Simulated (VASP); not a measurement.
# TaC: structure and properties in VASP, part 3 of 4

Aim: relax TaC, then compute properties on the relaxed cell. The start is a cell from a database of measured crystal structures.

VASP 6.6.1; PBE with D3(BJ); plane waves and PAW (Ta_pv, C).

Still holding for the runs below: This run has no spin polarisation. Its electron count is odd, so without a moment it is a metal by construction.

So far. Step 3 (Density, ELF and potential (PBE + D3(BJ))): In this run the pressure is 0.01 GPa, small enough to go on. Step 4 (Band structure (PBE + D3(BJ))): There is no gap at this level.

The database entry behind the starting cell differs from later determinations by our own check (0.1 to 0.3 % short, probably kX units), so it need not match the best structure at ambient conditions.

## Step 5: Total and projected DOS (PBE + D3(BJ))

A density of states needs more k-points than a total energy; ISMEAR = -5 takes tetrahedra, and LORBIT projects the states on the PAW spheres. The mesh is finer than in the run before.

Contents of INCAR:

```
SYSTEM = TaC
PREC = Accurate
ENCUT = 520
EDIFF = 1E-06
NELM = 100
ISMEAR = -5
SIGMA = 0.05
LREAL = .FALSE.
ALGO = Normal
GGA = PE
IVDW = 12
NBANDS = 19
LORBIT = 11
LWAVE = .FALSE.
LCHARG = .FALSE.
KPAR = 2
NEDOS = 2001
```

Contents of POSCAR:

```
TaC
1.0
    0.0000000000      2.2243448053      2.2243448053
    2.2243448053      0.0000000000      2.2243448053
    2.2243448053      2.2243448053      0.0000000000
Ta C
1 1
Direct
    0.0000000000      0.0000000000      0.0000000000
    0.5000000000      0.5000000000      0.5000000000
```

Contents of KPOINTS:

```
Automatic mesh
0
Gamma
13 13 13
0 0 0
```

Potentials, in the order of the species: Ta_pv and C (PBE family, release 64).

On the command line:

```sh
$ mpirun -np 2 vasp_std
```

Output:

```text
[... set-up lines as in an earlier step ...]
 entering main loop
       N       E                     dE             d eps       ncg     rms          rms(c)
DAV:   1     0.924664625732E+02    0.92466E+02   -0.71231E+03  3208   0.772E+02
DAV:   2    -0.225537693280E+02   -0.11502E+03   -0.10888E+03  3632   0.247E+02
DAV:   3    -0.256624997936E+02   -0.31087E+01   -0.30729E+01  3551   0.363E+01
DAV:   4    -0.256731806606E+02   -0.10681E-01   -0.10668E-01  3540   0.236E+00
DAV:   5    -0.256732070903E+02   -0.26430E-04   -0.26403E-04  3520   0.119E-01    0.249E+01
DAV:   6    -0.222479586369E+02    0.34252E+01   -0.51557E+00  3837   0.185E+01    0.886E+00
DAV:   7    -0.222197398669E+02    0.28219E-01   -0.40249E-01  3283   0.377E+00    0.625E+00
DAV:   8    -0.221967679601E+02    0.22972E-01   -0.69652E-02  3338   0.196E+00    0.187E+00
DAV:   9    -0.221911400400E+02    0.56279E-02   -0.78389E-03  3402   0.602E-01    0.152E-01
DAV:  10    -0.221911471503E+02   -0.71103E-05   -0.54566E-04  3468   0.190E-01    0.446E-02
DAV:  11    -0.221911400579E+02    0.70924E-05   -0.10687E-05  3402   0.279E-02    0.150E-02
DAV:  12    -0.221911380848E+02    0.19731E-05   -0.16610E-06  2794   0.888E-03    0.383E-03
DAV:  13    -0.221911379901E+02    0.94679E-07   -0.22070E-08  1641   0.129E-03
   1 F= -.23115012E+02 E0= -.23115012E+02  d E =0.000000E+00
 -----------------------------------------------------------------------------
|                                                                             |
|           W    W    AA    RRRRR   N    N  II  N    N   GGGG   !!!           |
|           W    W   A  A   R    R  NN   N  II  NN   N  G    G  !!!           |
|           W    W  A    A  R    R  N N  N  II  N N  N  G       !!!           |
|           W WW W  AAAAAA  RRRRR   N  N N  II  N  N N  G  GGG   !            |
|           WW  WW  A    A  R   R   N   NN  II  N   NN  G    G                |
|           W    W  A    A  R    R  N    N  II  N    N   GGGG   !!!           |
|                                                                             |
|     Tetrahedron method does not include variations of the Fermi             |
|     occupations, so forces and stress will be inaccurate. We suggest        |
|     using a different smearing scheme ISMEAR = 1 or 2 for metals in         |
|     relaxations.                                                            |
|                                                                             |
 -----------------------------------------------------------------------------
```

It took 10 s on 2 MPI ranks of AMD EPYC 9R14 (Zen 4), shared host; peak memory 0.29 GiB.

Parts of OUTCAR (step 5):

```text
   k-points           NKPTS =     84   k-points in BZ     NKDIM =     84   number of bands    NBANDS=     19

   NELECT =      15.0000    total number of electrons

 E-fermi :   8.4813

 k-point     1 :       0.0000    0.0000    0.0000
  band No.  band energies     occupation
    ...
      6       7.0997      2.00000
      7       7.0997      2.00000
      8       7.9560      2.00000
      9       7.9560      1.98953
     10       7.9560      2.77370
     11       9.1022      0.00000
     12       9.1022      0.00000
     13      15.0679      0.00000
     14      18.4959      0.00000
     15      21.4484      0.00000
    ...

 Edisp (eV)   -0.92387

  Total      -0.03046    -0.03046    -0.03046     0.00000     0.00000     0.00000
  in kB      -2.21746    -2.21746    -2.21746     0.00000     0.00000     0.00000
  external pressure =       -2.22 kB  Pullay stress =        0.00 kB

 POSITION                                       TOTAL-FORCE (eV/Angst)
 -----------------------------------------------------------------------------------
      0.00000      0.00000      0.00000         0.000000     -0.000000      0.000000
      2.22434      2.22434      2.22434        -0.000000      0.000000     -0.000000
 -----------------------------------------------------------------------------------
    total drift:                                0.000000     -0.000000     -0.000000

  FREE ENERGIE OF THE ION-ELECTRON SYSTEM (eV)
  ---------------------------------------------------
  free  energy   TOTEN  =       -23.1150118641 eV

  energy  without entropy=      -23.1150118641  energy(sigma->0) =      -23.11501186

[... 6 parts as in an earlier step ...]

[... 10 further parts left out ...]
```

With tetrahedra the forces and stress of a metal are not exact derivatives of the energy.

This step gave:

```yaml
irreducible_k_points: 84
free_energy_toten: -23.12 eV
fermi_energy: 8.481 eV
pressure: -0.2217 GPa
dos_at_the_fermi_level: 0.6227 states/eV/cell
```

The density of states has structure finer than the step of the table below, so its rows give means over 1 eV, whole bins alone (the curve runs from -12.0 to 7.96 eV). Peaks (eV: height): total -5.0: 6.38, 3.4: 2.31, 4.0: 3.37, 7.7: 1.58; Ta d -5.0: 1.70, 2.7: 1.52, 3.4: 1.53, 4.0: 2.76; C p -5.0: 1.40, 3.4: 0.281; Ta p -11.4: 0.0783, -5.0: 0.608, 7.7: 0.0881; Ta s -7.2: 0.0842, 3.4: 0.09, 5.1: 0.0727, 7.0: 0.0818.

States under -12.0 eV and over 8.0 eV are left out. The density of states by energy, zero at the Fermi level; means over each step; values in states/eV/cell:

| energy (eV) | total | Ta d | C p | Ta p | Ta s | C s |
| --- | --- | --- | --- | --- | --- | --- |
| -11 | 0.420 | 0.0349 | 0.00235 | 0.0326 | 0.00882 | 0.182 |
| -10 | 1.1e-4 | 0 | 0 | 0 | 0 | 0 |
| -9 | 0.0115 | 0.00211 | 0.00196 | 1.2e-4 | 0.00178 | 2.6e-4 |
| -8 | 0.255 | 0.0496 | 0.0458 | 0.00521 | 0.0339 | 0.00615 |
| -7 | 0.732 | 0.157 | 0.147 | 0.0227 | 0.0750 | 0.0161 |
| -6 | 0.686 | 0.153 | 0.152 | 0.0353 | 0.0460 | 0.0125 |
| -5 | 2.73 | 0.873 | 0.630 | 0.164 | 0.00959 | 0.0108 |
| -4 | 1.04 | 0.364 | 0.257 | 0.0357 | 0.00488 | 0.00457 |
| -3 | 0.459 | 0.139 | 0.131 | 0.0193 | 0.00190 | 0.00178 |
| -2 | 0.279 | 0.0842 | 0.0749 | 0.0138 | 0.00120 | 9.1e-4 |
| -1 | 0.521 | 0.234 | 0.0899 | 0.0129 | 0.00535 | 0.00325 |
| 0 | 0.629 | 0.338 | 0.0824 | 0.00725 | 0.00796 | 0.00476 |
| 1 | 0.882 | 0.524 | 0.0982 | 0.00568 | 0.0124 | 0.00862 |
| 2 | 1.17 | 0.782 | 0.107 | 0.00593 | 0.0127 | 0.0116 |
| 3 | 1.77 | 1.25 | 0.166 | 0.00860 | 0.0338 | 0.0121 |
| 4 | 1.51 | 1.10 | 0.150 | 0.0121 | 0.0316 | 0.0130 |
| 5 | 0.588 | 0.325 | 0.0719 | 0.0157 | 0.0367 | 0.0226 |
| 6 | 0.617 | 0.301 | 0.0743 | 0.0244 | 0.0343 | 0.0389 |
| 7 | 1.07 | 0.497 | 0.0949 | 0.0498 | 0.0536 | 0.113 |

The finer mesh and the other smearing move the Fermi level by +0.08 eV from the 9×9×9 run, one measure of the sampling error in the zero of the bands above. Of the states within 0.3 eV of the Fermi level, the largest shares in the PAW spheres are Ta d 54 % and C p 13 %. The rest lies in smaller channels or between the spheres.

## Step 6: Zone-centre phonons (PBE + D3(BJ))

Zone-centre modes test whether the atoms sit at a minimum within this cell. IBRION = 6 takes the force constants from differences of forces between displaced cells, so the forces must be tight.

Contents of INCAR:

```
SYSTEM = TaC
PREC = Accurate
ENCUT = 520
EDIFF = 1E-08
NELM = 100
ISMEAR = 1
SIGMA = 0.2
LREAL = .FALSE.
ALGO = Normal
GGA = PE
IVDW = 12
NBANDS = 13
LORBIT = 11
LWAVE = .FALSE.
LCHARG = .FALSE.
KPAR = 2
IBRION = 6
NFREE = 2
POTIM = 0.015
ISIF = 2
NSW = 1
```

POSCAR is that of step 5.

Contents of KPOINTS:

```
Automatic mesh
0
Gamma
15 15 15
0 0 0
```

On the command line:

```sh
$ mpirun -np 2 vasp_std
```

Output:

```text
[... set-up lines as in an earlier step ...]
 entering main loop
       N       E                     dE             d eps       ncg     rms          rms(c)
DAV:   1     0.825913032222E+02    0.82591E+02   -0.81374E+03  3120   0.114E+03
DAV:   2    -0.228100404031E+02   -0.10540E+03   -0.10108E+03  3911   0.301E+02
DAV:   3    -0.256524510716E+02   -0.28424E+01   -0.28232E+01  3688   0.447E+01
DAV:   4    -0.256718272598E+02   -0.19376E-01   -0.19361E-01  3525   0.402E+00
DAV:   5    -0.256719647067E+02   -0.13745E-03   -0.13744E-03  3674   0.307E-01    0.249E+01
DAV:   6    -0.222407251731E+02    0.34312E+01   -0.92422E+00  3614   0.271E+01    0.919E+00
DAV:   7    -0.222170815526E+02    0.23644E-01   -0.45265E-01  3515   0.516E+00    0.605E+00
DAV:   8    -0.221947872558E+02    0.22294E-01   -0.10479E-01  3705   0.256E+00    0.126E+00
DAV:   9    -0.221887074282E+02    0.60798E-02   -0.15334E-02  3615   0.805E-01    0.123E-01
DAV:  10    -0.221887585609E+02   -0.51133E-04   -0.83593E-04  3790   0.347E-01    0.503E-02
DAV:  11    -0.221887014503E+02    0.57111E-04   -0.93327E-05  3743   0.933E-02    0.112E-02
DAV:  12    -0.221887004487E+02    0.10016E-05   -0.15079E-05  3655   0.332E-02    0.403E-03
DAV:  13    -0.221886997921E+02    0.65665E-06   -0.29882E-07  3851   0.523E-03    0.394E-03
DAV:  14    -0.221886997725E+02    0.19550E-07   -0.12537E-07  3655   0.256E-03    0.449E-04
DAV:  15    -0.221886997866E+02   -0.14032E-07   -0.42466E-09  1770   0.585E-04    0.137E-04
DAV:  16    -0.221886997906E+02   -0.40814E-08   -0.89915E-10  1585   0.242E-04
   1 F= -.23112574E+02 E0= -.23111283E+02  d E =-.387272E-02
 Found     2 degrees of freedom:
 Finite differences POTIM= 0.01500 DOF=   2
 bond charge predicted
       N       E                     dE             d eps       ncg     rms          rms(c)
DAV:   1    -0.221825254515E+02    0.61743E-02   -0.63362E-01  7568   0.858E+00    0.125E-01
DAV:   2    -0.221872200765E+02   -0.46946E-02   -0.51903E-02  7608   0.214E+00    0.489E-02
DAV:   3    -0.221872291782E+02   -0.91018E-05   -0.17923E-04  8936   0.135E-01    0.273E-02
DAV:   4    -0.221872296587E+02   -0.48046E-06   -0.11841E-05  8511   0.338E-02    0.488E-03
DAV:   5    -0.221872298618E+02   -0.20305E-06   -0.21239E-06  8898   0.114E-02    0.197E-03
DAV:   6    -0.221872298601E+02    0.16448E-08   -0.16811E-07  8443   0.417E-03    0.603E-04
DAV:   7    -0.221872298626E+02   -0.25429E-08   -0.17177E-08  7848   0.129E-03
   2 F= -.23111105E+02 E0= -.23109809E+02  d E =-.388630E-02
[...]
3 F= -.23111105E+02 E0= -.23109809E+02  d E =-.388630E-02
[...]
4 F= -.23111104E+02 E0= -.23109809E+02  d E =-.388629E-02
 Finite differences progress:
  Degree of freedom:   2/  2
  Displacement:        1/  2
  Total:               3/  4
 bond charge predicted
       N       E                     dE             d eps       ncg     rms          rms(c)
DAV:   1    -0.221888578922E+02   -0.16282E-02   -0.14866E+00  7563   0.808E+00    0.222E-01
DAV:   2    -0.221877170526E+02    0.11408E-02   -0.82623E-03  9058   0.722E-01    0.114E-01
DAV:   3    -0.221872150422E+02    0.50201E-03   -0.13878E-03  8587   0.309E-01    0.242E-02
DAV:   4    -0.221872297498E+02   -0.14708E-04   -0.18988E-04  8753   0.996E-02    0.185E-02
DAV:   5    -0.221872297153E+02    0.34547E-07   -0.33393E-06  9028   0.196E-02    0.461E-03
DAV:   6    -0.221872296787E+02    0.36545E-07   -0.36659E-07  8821   0.635E-03    0.150E-03
DAV:   7    -0.221872296836E+02   -0.48258E-08   -0.75350E-08  8636   0.228E-03
   5 F= -.23111104E+02 E0= -.23109809E+02  d E =-.388627E-02
 Finite differences progress:
  Degree of freedom:   2/  2
  Displacement:        2/  2
  Total:               4/  4
```

It took 65 s on 2 MPI ranks; peak memory 0.49 GiB; 2.1 min of CPU time.

OUTCAR, selected parts (step 6):

```text
   k-points           NKPTS =    120   k-points in BZ     NKDIM =    120   number of bands    NBANDS=     13

   NELECT =      15.0000    total number of electrons

 Edisp (eV)   -0.92387

 E-fermi :   8.4163

 k-point     1 :       0.0000    0.0000    0.0000
  band No.  band energies     occupation
    ...
      6       7.0860      2.00000
      7       7.0993      2.00000
      8       7.9379      2.00370
      9       7.9705      2.00713
     10       7.9705      2.00713
     11       9.1016     -0.00001
     12       9.1222     -0.00001
     13      15.0673      0.00000

 Edisp (eV)   -0.92387

  Total      -0.00672    -0.01975    -0.01975     0.00000    -0.00000    -0.00000
  in kB      -0.48892    -1.43781    -1.43781     0.00000    -0.00000    -0.00000
  external pressure =       -1.12 kB  Pullay stress =        0.00 kB

 POSITION                                       TOTAL-FORCE (eV/Angst)
 -----------------------------------------------------------------------------------
      0.00000      0.00000      0.00000        -0.195750      0.000000      0.000000
      2.20934      2.22434      2.22434         0.195750      0.000000      0.000000
 -----------------------------------------------------------------------------------
    total drift:                               -0.000069     -0.000000     -0.000000

  FREE ENERGIE OF THE ION-ELECTRON SYSTEM (eV)
  ---------------------------------------------------
  free  energy   TOTEN  =       -23.1111043911 eV

  energy  without entropy=      -23.1072181184  energy(sigma->0) =      -23.10980897

 Eigenvectors and eigenvalues of the dynamical matrix
 ----------------------------------------------------

   1 f  =   16.828687 THz   105.737758 2PiTHz  561.344570 cm-1    69.597825 meV
             X         Y         Z           dx          dy          dz
      0.000000  0.000000  0.000000     0.000000    0.249526    0.000000
      2.224345  2.224345  2.224345     0.000000   -0.968368    0.000000

   2 f  =   16.828687 THz   105.737758 2PiTHz  561.344570 cm-1    69.597825 meV
             X         Y         Z           dx          dy          dz
      0.000000  0.000000  0.000000    -0.249526    0.000000    0.000000
      2.224345  2.224345  2.224345     0.968368    0.000000    0.000000

   3 f  =   16.828687 THz   105.737758 2PiTHz  561.344570 cm-1    69.597825 meV
             X         Y         Z           dx          dy          dz
      0.000000  0.000000  0.000000     0.000000    0.000000   -0.249526
      2.224345  2.224345  2.224345     0.000000    0.000000    0.968368

   4 f/i=    0.000578 THz     0.003630 2PiTHz    0.019274 cm-1     0.002390 meV
             X         Y         Z           dx          dy          dz
      0.000000  0.000000  0.000000     0.000000   -0.968368    0.000000
      2.224345  2.224345  2.224345     0.000000   -0.249526    0.000000

   5 f/i=    0.000578 THz     0.003630 2PiTHz    0.019274 cm-1     0.002390 meV
             X         Y         Z           dx          dy          dz
      0.000000  0.000000  0.000000     0.968368    0.000000    0.000000
      2.224345  2.224345  2.224345     0.249526    0.000000    0.000000

   6 f/i=    0.000578 THz     0.003630 2PiTHz    0.019274 cm-1     0.002390 meV
             X         Y         Z           dx          dy          dz
      0.000000  0.000000  0.000000     0.000000    0.000000    0.968368
      2.224345  2.224345  2.224345     0.000000    0.000000    0.249526

 ELASTIC MODULI CONTR FROM IONIC RELAXATION (kBar)
 Direction    XX          YY          ZZ          XY          YZ          ZX
 --------------------------------------------------------------------------------
 XX           0.0000      0.0000      0.0000      0.0000      0.0000      0.0000
 YY           0.0000      0.0000      0.0000      0.0000      0.0000      0.0000
 ZZ           0.0000      0.0000      0.0000      0.0000      0.0000      0.0000
 XY           0.0000      0.0000      0.0000      0.0000      0.0000      0.0000
 YZ           0.0000      0.0000      0.0000      0.0000      0.0000      0.0000
 ZX           0.0000      0.0000      0.0000      0.0000      0.0000      0.0000
 --------------------------------------------------------------------------------

[... 6 parts as in an earlier step ...]

[... 10 further parts left out ...]
```

The last energy, forces, stress and levels in OUTCAR belong to the last displaced cell, not to the cell of POSCAR.

This step gave:

```yaml
bands: 13
irreducible_k_points: 120
pressure_of_the_cell: -0.1470 GPa
largest_force_of_the_cell: 0 eV/Å
```

The modes at Γ (shares of kinetic energy by element, %):

| mode | frequency (cm⁻¹) | symmetry | Ta % | C % |
| --- | --- | --- | --- | --- |
| 1 | 0.0 | acoustic | 94 | 6 |
| 2 | 0.0 | acoustic | 94 | 6 |
| 3 | 0.0 | acoustic | 94 | 6 |
| 4 | 561.3 | T1u | 6 | 94 |
| 5 | 561.3 | T1u | 6 | 94 |
| 6 | 561.3 | T1u | 6 | 94 |

Displacements in mode 6 (561.3 cm⁻¹), the largest set to 1:
```
Ta1  0.00  0.07  0.00
C2   0.00 -1.00  0.00
```

The three acoustic modes come out at zero, and all others are real. By the characters of their eigenvectors the optical modes sort into (cm⁻¹) infrared active: T1u 561.

## Step 7: Volume scan with PBE + D3(BJ)

An equation of state needs energies on both sides of the minimum, all on one mesh and cutoff.

Contents of INCAR:

```
SYSTEM = TaC
PREC = Accurate
ENCUT = 520
EDIFF = 1E-06
NELM = 100
ISMEAR = 0
SIGMA = 0.05
LREAL = .FALSE.
ALGO = Normal
GGA = PE
IVDW = 12
NBANDS = 13
LORBIT = 11
LWAVE = .FALSE.
LCHARG = .FALSE.
KPAR = 2
ISIF = 2
```

Contents of POSCAR:

```
TaC
1.0
    0.0000000000      2.1789372723      2.1789372723
    2.1789372723      0.0000000000      2.1789372723
    2.1789372723      2.1789372723      0.0000000000
Ta C
1 1
Direct
    0.0000000000      0.0000000000      0.0000000000
    0.5000000000      0.5000000000      0.5000000000
```

Contents of KPOINTS:

```
Automatic mesh
0
Gamma
9 9 9
0 0 0
```

On the command line:

```sh
$ mpirun -np 2 vasp_std
```

Output:

```text
[... set-up lines as in an earlier step ...]
 entering main loop
       N       E                     dE             d eps       ncg     rms          rms(c)
DAV:   1     0.770347953164E+02    0.77035E+02   -0.81271E+03   910   0.115E+03
DAV:   2    -0.229075206427E+02   -0.99942E+02   -0.95333E+02  1115   0.298E+02
DAV:   3    -0.254942212859E+02   -0.25867E+01   -0.25677E+01  1108   0.432E+01
DAV:   4    -0.255110547420E+02   -0.16833E-01   -0.16826E-01  1020   0.368E+00
DAV:   5    -0.255111528846E+02   -0.98143E-04   -0.98140E-04  1078   0.262E-01    0.280E+01
DAV:   6    -0.220634978773E+02    0.34477E+01   -0.88086E+00  1058   0.271E+01    0.107E+01
DAV:   7    -0.220521417296E+02    0.11356E-01   -0.45842E-01  1045   0.521E+00    0.663E+00
DAV:   8    -0.220303531494E+02    0.21789E-01   -0.80113E-02  1075   0.216E+00    0.127E+00
DAV:   9    -0.220247120401E+02    0.56411E-02   -0.13320E-02  1030   0.775E-01    0.118E-01
DAV:  10    -0.220247595381E+02   -0.47498E-04   -0.68176E-04  1055   0.308E-01    0.491E-02
DAV:  11    -0.220247375433E+02    0.21995E-04   -0.40510E-05  1080   0.668E-02    0.974E-03
DAV:  12    -0.220247362660E+02    0.12772E-05   -0.69748E-06  1045   0.241E-02    0.272E-03
DAV:  13    -0.220247359264E+02    0.33965E-06   -0.16639E-07   490   0.393E-03
   1 F= -.23010240E+02 E0= -.23009186E+02  d E =-.210896E-02
```

It took 4 s on 2 MPI ranks; peak memory 0.25 GiB; 6.9 s of CPU time.

Parts of OUTCAR (step 7):

```text
   ENCUT  =  520.0 eV  38.22 Ry    6.18 a.u.   5.73  5.73  5.73*2*pi/ulx,y,z

   NELECT =      15.0000    total number of electrons

 E-fermi :   9.0344

 k-point     1 :       0.0000    0.0000    0.0000
  band No.  band energies     occupation
    ...
      6       7.6088      2.00000
      7       7.6088      2.00000
      8       8.5902      2.00000
      9       8.5902      2.00000
     10       8.5902      2.00000
     11       9.8030      0.00000
     12       9.8030      0.00000
     13      16.4826      0.00000

 Edisp (eV)   -0.98550

  Total       3.10172     3.10172     3.10172    -0.00000     0.00000    -0.00000
  in kB     240.18645   240.18645   240.18645    -0.00000     0.00000    -0.00000
  external pressure =      240.19 kB  Pullay stress =        0.00 kB

 POSITION                                       TOTAL-FORCE (eV/Angst)
 -----------------------------------------------------------------------------------
      0.00000      0.00000      0.00000        -0.000000      0.000000     -0.000000
      2.17894      2.17894      2.17894         0.000000     -0.000000      0.000000
 -----------------------------------------------------------------------------------
    total drift:                                0.000000     -0.000000     -0.000000

  FREE ENERGIE OF THE ION-ELECTRON SYSTEM (eV)
  ---------------------------------------------------
  free  energy   TOTEN  =       -23.0102401531 eV

  energy  without entropy=      -23.0081311949  energy(sigma->0) =      -23.00918567

[... 4 parts as in an earlier step ...]

[... 12 further parts left out ...]
```

The scan keeps the cell's shape and the fractional positions fixed.

This step gave:

```yaml
irreducible_k_points: 35
free_energy_toten: -23.01 eV
energy_at_zero_smearing: -23.01 eV
fermi_energy: 9.034 eV
pressure: 24.02 GPa
```

The pressure here is 24.02 GPa.

(Part 3 of 4 ends here.)

[Lines on the potential files, build, host, timing and source positions are cut from VASP's logs without a mark.]

[Logs are printed without paths, hosts, clocks, repeated set-up lines and the standing remarks that a program may print on its own settings, such as how far it seeks lower states.]

[Hosts, paths, dates, database ids (printed as entryN), source tags and the programs' standing remarks are cut or masked in the printed files.]

[A measured line is paired with the nearest computed mode of its activity, which favours agreement.]

[In band tables of VASP the shares of atoms and orbitals are scaled to a sum of 1 inside the atoms' spheres.]
